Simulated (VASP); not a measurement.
# HfOs (Cmmm) in VASP: a series of runs

Runs on HfOs. Level: PBEsol. Tasks: single point.

Program: VASP 6.6.1. These are calculated values, not measurements. Logs are shortened: lines on timing, memory, paths and dates and some standing lists are left out, and cuts for length are marked.

**1. The cell of the first run**

It takes space group Cmmm (No. 65, orthorhombic). Conventional cell: a = 4.466 Å, b = 4.695 Å, c = 3.239 Å, α = 90.00°, β = 90.00°, γ = 90.00°. Hf (site symmetry mmm) has 8 Os at 2.76 to 2.85 Å and 6 Hf at 3.24 Å within 3.6 Å. Within 3.6 Å of Os (site symmetry mmm) lie 8 Hf at 2.76 to 2.85 Å and 6 Os at 3.24 Å.

**2. Single point, PBEsol (strain -0.0500 x Voigt [0, 0, 0, 0, 0, 1])**

Input file INCAR:

```
SYSTEM = HfOs
PREC = Accurate
ENCUT = 520
EDIFF = 1E-7
ISMEAR = 0
SIGMA = 0.15
LREAL = .FALSE.
LASPH = .TRUE.
NELM = 60
ALGO = Fast
ISIF = 2
LWAVE = .FALSE.
LCHARG = .FALSE.
GGA = PS
NBANDS = 16
```

Input file KPOINTS:

```
regular mesh
0
G
  14 14 14
  0 0 0
```

Input file POSCAR:

```
HfOs
1.0
    3.2390000000     -0.0809750000      0.0000000000
   -0.0809750000      3.2390000000      0.0000000000
    0.0000000000      0.0000000000      3.2390000000
Hf Os
1 1
Direct
    0.0000000000      0.0000000000      0.0000000000
    0.5000000000      0.5000000000      0.5000000000
```

Potentials or basis: VASP PAW PBE potentials, release 64 (Hf_pv, Os).

Launch:

```bash
$ cat potpaw_PBE.64/Hf_pv/POTCAR potpaw_PBE.64/Os/POTCAR > POTCAR
$ mpirun -np 1 vasp_std > vasp.out
```

OUTCAR:

```text
SYSTEM = HfOs
   PREC = Accurate
   ENCUT = 520
   EDIFF = 1E-7
   ISMEAR = 0
   LREAL = .FALSE.
   LASPH = .TRUE.
   NELM = 60
   ISIF = 2
   GGA = PS

 ion  position               nearest neighbor table
   1  0.000  0.000  0.000-   2 2.76   2 2.76   2 2.76   2 2.76   2 2.85   2 2.85   2 2.85   2 2.85

   2  0.500  0.500  0.500-   1 2.76   1 2.76   1 2.76   1 2.76   1 2.85   1 2.85   1 2.85   1 2.85

  LATTYP: Found a base centered orthorhombic cell.
 ALAT       =     4.4661217853
 B/A-ratio  =     1.0512820513
 C/A-ratio  =     0.7252377243

  Lattice vectors:

 A1 = (   3.2390000000,  -0.0809750000,   0.0000000000)
 A2 = (  -0.0809750000,   3.2390000000,   0.0000000000)
 A3 = (   0.0000000000,   0.0000000000,   3.2390000000)

Analysis of symmetry for initial positions (statically):
=====================================================================
 Subroutine PRICEL returns:
 Original cell was already a primitive cell.

 Routine SETGRP: Setting up the symmetry group for a
 base centered orthorhombic supercell.

 Subroutine GETGRP returns: Found  8 space group operations
 (whereof  8 operations were pure point group operations)
 out of a pool of  8 trial point group operations.

The static configuration has the point symmetry D_2h.

Analysis of symmetry for dynamics (positions and initial velocities):
=====================================================================
 Subroutine PRICEL returns:
 Original cell was already a primitive cell.

 Routine SETGRP: Setting up the symmetry group for a
 base centered orthorhombic supercell.

 Subroutine GETGRP returns: Found  8 space group operations
 (whereof  8 operations were pure point group operations)
 out of a pool of  8 trial point group operations.

The dynamic configuration has the point symmetry D_2h.

 Subroutine INISYM returns: Found  8 space group operations
 (whereof  8 operations are pure point group operations),
 and found     1 'primitive' translations

----------------------------------------------------------------------------------------

                                     Primitive cell

  volume of cell :      33.9595

  direct lattice vectors                    reciprocal lattice vectors
     3.239000000 -0.080975000  0.000000000     0.308930346  0.007723259  0.000000000
    -0.080975000  3.239000000  0.000000000     0.007723259  0.308930346  0.000000000
     0.000000000  0.000000000  3.239000000     0.000000000  0.000000000  0.308737265

  length of vectors
     3.240012029  3.240012029  3.239000000     0.309026872  0.309026872  0.308737265

  position of ions in fractional coordinates (direct lattice)
     0.000000000  0.000000000  0.000000000
     0.500000000  0.500000000  0.500000000

  ion indices of the primitive-cell ions
   primitive index   ion index
                 1           1
                 2           2

----------------------------------------------------------------------------------------

 KPOINTS: regular mesh

Automatic generation of k-mesh.
 Grid dimensions read from file:
 generate k-points for:   14   14   14

 Generating k-lattice:

  Cartesian coordinates                     Fractional coordinates (reciprocal lattice)
     0.022066453  0.000551661  0.000000000     0.071428571  0.000000000  0.000000000
     0.000551661  0.022066453  0.000000000     0.000000000  0.071428571  0.000000000
     0.000000000  0.000000000  0.022052662     0.000000000  0.000000000  0.071428571

  Length of vectors
     0.022073348  0.022073348  0.022052662

  Shift w.r.t. Gamma in fractional coordinates (k-lattice)
     0.000000000  0.000000000  0.000000000

 Subroutine IBZKPT returns following result:
 ===========================================

 Found    456 irreducible k-points:

 Following reciprocal coordinates:
            Coordinates               Weight
  0.000000  0.000000  0.000000      1.000000
  0.071429  0.000000  0.000000      4.000000
  0.142857  0.000000  0.000000      4.000000
  0.214286  0.000000  0.000000      4.000000
  0.285714  0.000000  0.000000      4.000000
  0.357143  0.000000  0.000000      4.000000
[... 16 lines left out ...]
  0.214286  0.142857  0.000000      4.000000
  0.285714  0.142857  0.000000      4.000000
 [... further k-points ...]
   k-points           NKPTS =    456   k-points in BZ     NKDIM =    456   number of bands    NBANDS=     16
   number of dos      NEDOS =    301   number of ions     NIONS =      2
   total plane-waves  NPLWV =  13824
   dimension x,y,z NGX =    24 NGY =   24 NGZ =   24
   dimension x,y,z NGXF=    48 NGYF=   48 NGZF=   48
   ions per type =               1   1
   NGX,Y,Z   is equivalent  to a cutoff of  12.31, 12.31, 12.32 a.u.
   NGXF,Y,Z  is equivalent  to a cutoff of  24.63, 24.63, 24.64 a.u.
 SYSTEM =  HfOs
   PREC   = accura    normal or accurate (medium, high low for compatibility)
   ISTART =      0    job   : 0-new  1-cont  2-samecut
   ICHARG =      2    charge: 1-file 2-atom 10-const
   ISPIN  =      1    spin polarized calculation?
   LNONCOLLINEAR =      F non collinear calculations
   LSORBIT =      F    spin-orbit coupling
   LASPH  =      T    aspherical Exc in radial PAW
   ENCUT  =  520.0 eV  38.22 Ry    6.18 a.u.   6.02  6.02  6.02*2*pi/ulx,y,z
   NELM   =     60;   NELMIN=  2; NELMDL= -5     # of ELM steps
   EDIFF  = 0.1E-06   stopping-criterion for ELM
   LREAL  =      F    real-space projection
   EDIFFG = 0.1E-05   stopping-criterion for IOM
   NSW    =      0    number of steps for IOM
   IBRION =     -1    ionic relax: 0-MD 1-quasi-New 2-CG
   NFREE  =      0    steps in history (QN), initial steepest desc. (CG)
   ISIF   =      2    stress and relaxation
   ISYM   =      2    0-nonsym 1-usesym 2-fastsym
   POTIM  = 0.5000    time-step for ionic-motion
   TEBEG  =    0.0;   TEEND  =   0.0 temperature during run
   PSTRESS=    0.0 pullay stress
   NELECT =      18.0000    total number of electrons
   NUPDOWN=      -1.0000    fix difference up-down
   EMIN   =  10.00;   EMAX   =-10.00  energy-range for DOS
   EFERMI =   0.00;   METHOD = LEGACY
   ISMEAR =     0;   SIGMA  =   0.15  broadening in eV -4-tet -1-fermi 0-gaus
   EFERMI_NEDOS =   21; number of points for ismear=-14 and -15
   IALGO  =     68    algorithm
   IMIX   =      4    mixing-type and parameters
     AMIX     =   0.40;   BMIX     =  1.00
     AMIX_MAG =   1.60;   BMIX_MAG =  1.00
  volume/ion in A,a.u.               =      16.98       114.59
  Fermi-wavevector in a.u.,A,eV,Ry     =   1.324886  2.503672 23.882623  1.755323
  Thomas-Fermi vector in A             =   2.454388
   LORBIT       =      0    0 simple, 1 ext, 2 COOP (PROOUT), +10 PAW based schemes
   GGA     = PS    functional components
   LHFCALC =     F    Hartree Fock is set to
   AEXX    =    0.0000 exact exchange contribution
   IVDW    =     0    specifies the selected vdW correction
   LEPSILON=     F    determine dielectric tensor
   LRPA    =     F    only Hartree local field effects (RPA)
 non-spin polarized calculation
 RMM-DIIS sequential band-by-band and
 Gauss-broadening in eV      SIGMA  =   0.15
  energy-cutoff  :      520.00
  volume of cell :       33.96
 maximum number of plane-waves:       938
   NGX = 13   NGY = 13   NGZ = 13

 number of electron      18.0000002 magnetization

 Free energy of the ion-electron system (eV)
  ---------------------------------------------------
  ext. energy  EPLUGINS =         0.00000000
  ---------------------------------------------------
  free energy    TOTEN  =       -24.11191736 eV

  energy without entropy =      -24.10946476  energy(sigma->0) =      -24.11069106

 E-fermi :   6.9145     XC(G=0): -12.8742

 val. band max:        6.9006074144   @ k =   0.5000   0.5000   0.2143
 cond. band min:       6.9418606950   @ k =  -0.4286   0.1429   0.5000
 fundamental gap:      0.0412532805
 Fermi energy:         6.9145471379

 k-point     1 :       0.0000    0.0000    0.0000
  band No.  band energies     occupation
      1     -23.3567      2.00000
      2     -23.3450      2.00000
      3     -23.3331      2.00000
      4      -2.0893      2.00000
      5       1.6020      2.00000
      6       1.6296      2.00000
[... 8 lines left out ...]
     15      14.7991      0.00000
     16      15.0225      0.00000

 k-point     2 :       0.0714    0.0000    0.0000
  band No.  band energies     occupation
      1     -23.3710      2.00000
      2     -23.3442      2.00000
      3     -23.3391      2.00000
      4      -1.9710      2.00000
      5       1.6608      2.00000
      6       1.7128      2.00000
[... 8 lines left out ...]
     15      14.6267      0.00000
     16      15.8164      0.00000

 k-point     3 :       0.1429    0.0000    0.0000
  band No.  band energies     occupation
      1     -23.4256      2.00000
      2     -23.3422      2.00000
      3     -23.3407      2.00000
      4      -1.6238      2.00000
      5       1.8248      2.00000
      6       1.9555      2.00000
[... 8 lines left out ...]
     15      13.6913      0.00000
     16      17.1922      0.00000

 k-point     4 :       0.2143    0.0000    0.0000
  band No.  band energies     occupation
      1     -23.5077      2.00000
      2     -23.3392      2.00000
      3     -23.3387      2.00000
      4      -1.0706      2.00000
      5       2.0876      2.00000
      6       2.3015      2.00000
[... 8 lines left out ...]
     15      12.7513      0.00000
     16      18.8009      0.00000
[... 324 lines left out ...]
 k-point    22 :       0.1429    0.1429    0.0000
  band No.  band energies     occupation
      1     -23.4432      2.00000
      2     -23.3999      2.00000
      3     -23.3399      2.00000
      4      -1.1436      2.00000
      5       2.1135      2.00000
      6       2.2483      2.00000
[... 8 lines left out ...]
     15      14.7511      0.00000
     16      15.8629      0.00000

 k-point    23 :       0.2143    0.1429    0.0000
  band No.  band energies     occupation
      1     -23.5082      2.00000
      2     -23.4107      2.00000
      3     -23.3362      2.00000
      4      -0.6195      2.00000
      5       2.3543      2.00000
      6       2.6025      2.00000
[... 8 lines left out ...]
     15      14.0112      0.00000
     16      16.7959      0.00000

 k-point    24 :       0.2857    0.1429    0.0000
  band No.  band energies     occupation
      1     -23.5925      2.00000
      2     -23.4076      2.00000
      3     -23.3317      2.00000
      4       0.0378      2.00000
      5       2.6161      2.00000
      6       2.9755      2.00000
[... 8 lines left out ...]
     15      13.2475      0.00000
     16      18.0215      0.00000

 [... further k-points ...]

------------------------ aborting loop because EDIFF is reached ----------------------------------------

  FORCE on cell =-STRESS in cart. coord.  units (eV):
  Direction    XX          YY          ZZ          XY          YZ          ZX
  --------------------------------------------------------------------------------------
  -------------------------------------------------------------------------------------
  Total       -0.7968709     -0.7968709     -0.7604896      1.1468900      0.0000000      0.0000000
  in kB      -37.5956187    -37.5956187    -35.8791829     54.1091900      0.0000000      0.0000000
  external PRESSURE =     -37.0234734 kB  Pullay stress =       0.0000000 kB

 VOLUME and BASIS-vectors are now :
 -----------------------------------------------------------------------------
  energy-cutoff  :      520.00
  volume of cell :       33.96
      direct lattice vectors                 reciprocal lattice vectors
     3.239000000 -0.080975000  0.000000000     0.308930346  0.007723259  0.000000000
    -0.080975000  3.239000000  0.000000000     0.007723259  0.308930346  0.000000000
     0.000000000  0.000000000  3.239000000     0.000000000  0.000000000  0.308737265

 POSITION                                       TOTAL-FORCE (eV/Angst)
 -----------------------------------------------------------------------------------
      0.00000      0.00000      0.00000         0.000000      0.000000      0.000000
      1.57901      1.57901      1.61950        -0.000000      0.000000      0.000000
 -----------------------------------------------------------------------------------
    total drift:                                0.000000      0.000000     -0.000000

  FREE ENERGIE OF THE ION-ELECTRON SYSTEM (eV)
  ---------------------------------------------------
  free  energy   TOTEN  =       -24.1119173556 eV

  energy  without entropy=      -24.1094647609  energy(sigma->0) =      -24.11069106
```

It took 3.3 min on 1 thread of Intel Xeon 8259CL, shared host; peak memory 0.37 GiB.

Results:

| Item | Value |
| --- | --- |
| Free energy | -24.1119 eV |
| Pressure | -3.7 GPa |
| Band gap on the k mesh | zero (bands 9 and 10 overlap by 1.41 eV) |

Stress tensor (GPa, compression positive):
```
-3.76  5.41  0.00
 5.41 -3.76  0.00
 0.00  0.00 -3.59
```

Levels at points of the mesh, in eV from the Fermi level:
```tsv
k point	band 7	band 8	band 9	band 10	band 11	band 12
(0.00, 0.00, 0.00)	-1.85	-1.59	-1.25	2.55	2.60	5.73
(0.50, 0.00, 0.00)	-1.73	-1.72	-0.93	-0.63	1.08	1.40
(0.50, 0.50, 0.00)	-3.22	0.51	0.52	0.70	1.29	3.38
(0.00, 0.00, 0.50)	-1.74	-1.71	-0.90	-0.65	1.08	1.35
(0.50, 0.00, 0.50)	-3.33	0.55	0.73	0.89	0.90	3.34
(0.50, 0.50, 0.50)	-2.20	-2.02	-1.83	0.64	0.65	4.22
```

Caveat: the cell differs from its parent crystal (strain -0.0500 x Voigt [0, 0, 0, 0, 0, 1]); the cell stands under tension; the PAW data sets were made with another functional, which shifts forces and pressure a little; spin-orbit coupling is left out, which moves the levels of the heavy elements.

**3. Single point, PBEsol (strain +0.0875 x Voigt [0, 0, 0, 0, 0, 1])**

Input file INCAR:

```
SYSTEM = HfOs
ALGO = Fast
EDIFF = 1E-6
ENCUT = 520
GGA = PS
ISIF = 2
ISMEAR = 0
LASPH = .True.
LCHARG = .True.
LELF = .True.
LREAL = .False.
LVHAR = .True.
LWAVE = .False.
NBANDS = 16
NELM = 60
PREC = Accurate
SIGMA = 0.15
```

Input file KPOINTS:

```
k-points
0
Gamma
  14 14 14
  0 0 0
```

Input file POSCAR:

```
HfOs
1.0
    3.2390000000      0.1417062500      0.0000000000
    0.1417062500      3.2390000000      0.0000000000
    0.0000000000      0.0000000000      3.2390000000
Hf Os
1 1
Direct
    0.0000000000      0.0000000000      0.0000000000
    0.5000000000      0.5000000000      0.5000000000
```

Potentials or basis: VASP PAW PBE potentials, release 64 (Hf_pv, Os).

Launch:

```bash
$ cat potpaw_PBE.64/Hf_pv/POTCAR potpaw_PBE.64/Os/POTCAR > POTCAR
$ mpirun -np 1 vasp_std > vasp.out
```

Wall time 2.8 min (1 thread of Intel Xeon 8259CL, shared host); peak memory 0.37 GiB.

The run converged. Its results:

```yaml
Free_energy: -24.0532 eV
Pressure: -2.6 GPa
Band_gap_on_the_k_mesh: zero (bands 9 and 10 overlap by 1.44 eV)
```

Stress tensor (GPa, compression positive):
```
-2.79 -9.63  0.00
-9.63 -2.79  0.00
 0.00  0.00 -2.24
```

Levels at points of the mesh, in eV from the Fermi level:
| k point | band 5 | band 6 | band 7 | band 8 | band 9 | band 10 | band 11 | band 12 | band 13 | band 14 |
| --- | --- | --- | --- | --- | --- | --- | --- | --- | --- | --- |
| (0.00, 0.00, 0.00) | -5.37 | -5.28 | -2.12 | -1.71 | -1.07 | 2.57 | 2.71 | 5.46 | 5.97 | 6.86 |
| (0.50, 0.00, 0.00) | -4.48 | -3.58 | -1.75 | -1.72 | -0.97 | -0.66 | 1.06 | 1.38 | 1.47 | 4.14 |
| (0.50, 0.50, 0.00) | -5.60 | -3.58 | -3.18 | 0.24 | 0.43 | 0.67 | 1.61 | 3.49 | 5.96 | 6.16 |
| (0.00, 0.00, 0.50) | -4.49 | -3.55 | -1.77 | -1.71 | -0.88 | -0.70 | 1.05 | 1.31 | 1.49 | 4.02 |
| (0.50, 0.00, 0.50) | -5.57 | -3.39 | -3.38 | 0.52 | 0.73 | 0.89 | 0.90 | 3.36 | 6.11 | 6.28 |
| (0.50, 0.50, 0.50) | -3.16 | -2.92 | -2.34 | -2.03 | -1.69 | 0.58 | 0.61 | 4.20 | 6.26 | 6.32 |

Caveat: the cell differs from its parent crystal (strain +0.0875 x Voigt [0, 0, 0, 0, 0, 1]); the PAW data sets were made with another functional, which shifts forces and pressure a little; spin-orbit coupling is left out, which moves the levels of the heavy elements.

**4. Single point, PBEsol (strain +0.0625 x Voigt [0, 0, 0, 0, 0, 1])**

Input file INCAR:

```
  PREC = Accurate
  ENCUT = 520
  EDIFF = 1E-6
  ISMEAR = 0
  SIGMA = 0.15
  LREAL = F
  LASPH = T
  NELM = 100
  ALGO = Fast
  ISIF = 2
  LWAVE = F
  LCHARG = F
  GGA = PS
  NBANDS = 16
```

Input file KPOINTS:

```
regular mesh
0
Gamma
  14 14 14
```

Input file POSCAR:

```
HfOs
1.0
    3.2390000000      0.1012187500      0.0000000000
    0.1012187500      3.2390000000      0.0000000000
    0.0000000000      0.0000000000      3.2390000000
Hf Os
1 1
Direct
    0.0000000000      0.0000000000      0.0000000000
    0.5000000000      0.5000000000      0.5000000000
```

Launch:

```bash
$ cat potpaw_PBE.64/Hf_pv/POTCAR potpaw_PBE.64/Os/POTCAR > POTCAR
$ mpirun -np 1 vasp_std > vasp.out
```

Wall time 3.2 min (1 thread of Intel Xeon 8259CL, shared host); peak memory 0.37 GiB.

It converged, with:

```yaml
Free_energy: -24.0960 eV
Pressure: -3.6 GPa
Band_gap_on_the_k_mesh: zero (bands 9 and 10 overlap by 1.42 eV)
```

Stress tensor (GPa, compression positive):
```
-3.64 -6.80  0.00
-6.80 -3.64  0.00
 0.00  0.00 -3.36
```

Levels at points of the mesh, in eV from the Fermi level:
```
           k point  band 6  band 7  band 8  band 9  band 10  band 11  band 12  band 13
(0.00, 0.00, 0.00)   -5.29   -1.94   -1.63   -1.18     2.55     2.63     5.63     6.04
(0.50, 0.00, 0.00)   -3.57   -1.74   -1.72   -0.94    -0.64     1.08     1.39     1.44
(0.50, 0.50, 0.00)   -3.49   -3.21    0.42    0.50     0.69     1.39     3.41     6.08
(0.00, 0.00, 0.50)   -3.55   -1.75   -1.71   -0.89    -0.66     1.07     1.33     1.47
(0.50, 0.00, 0.50)   -3.35   -3.35    0.54    0.73     0.89     0.90     3.34     6.13
(0.50, 0.50, 0.50)   -2.98   -2.25   -2.02   -1.78     0.62     0.64     4.21     6.31
```

Caveat: the cell differs from its parent crystal (strain +0.0625 x Voigt [0, 0, 0, 0, 0, 1]); the cell stands under tension; the PAW data sets were made with another functional, which shifts forces and pressure a little; spin-orbit coupling is left out, which moves the levels of the heavy elements.

**5. Summary**

| cell | further INCAR settings | gap on the mesh (eV) | pressure (GPa) |
| --- | --- | --- | --- |
| a = 3.240, b = 3.240, c = 3.239 Å, angles 90.0, 90.0, 92.9°, 2 atoms | ALGO = Fast; EDIFF = 1e-07; NBANDS = 16 | none | -3.7 |
| a = 3.242, b = 3.242, c = 3.239 Å, angles 90.0, 90.0, 85.0°, 2 atoms | ALGO = Fast; EDIFF = 1e-06; NBANDS = 16 | none | -2.6 |
| a = 3.241, b = 3.241, c = 3.239 Å, angles 90.0, 90.0, 86.4°, 2 atoms | ALGO = Fast; EDIFF = 1e-06; NBANDS = 16 | none | -3.6 |

Alike in all rows: task single point; level PBEsol; potentials or basis VASP PAW PBE potentials, release 64 (Hf_pv, Os); no spin polarisation; k mesh 14 × 14 × 14; cutoff (eV) 520; smearing gaussian 0.15 eV.

Caveats: the PAW data sets were made with another functional, which shifts forces and pressure a little; spin-orbit coupling is left out, which moves the levels of the heavy elements; the cell stands under tension (at least some runs).

Total energies depend on the potentials used, so only differences within one code and one set of settings carry meaning.

The gap in the log of VASP goes by the Fermi energy; the results here count the filled bands.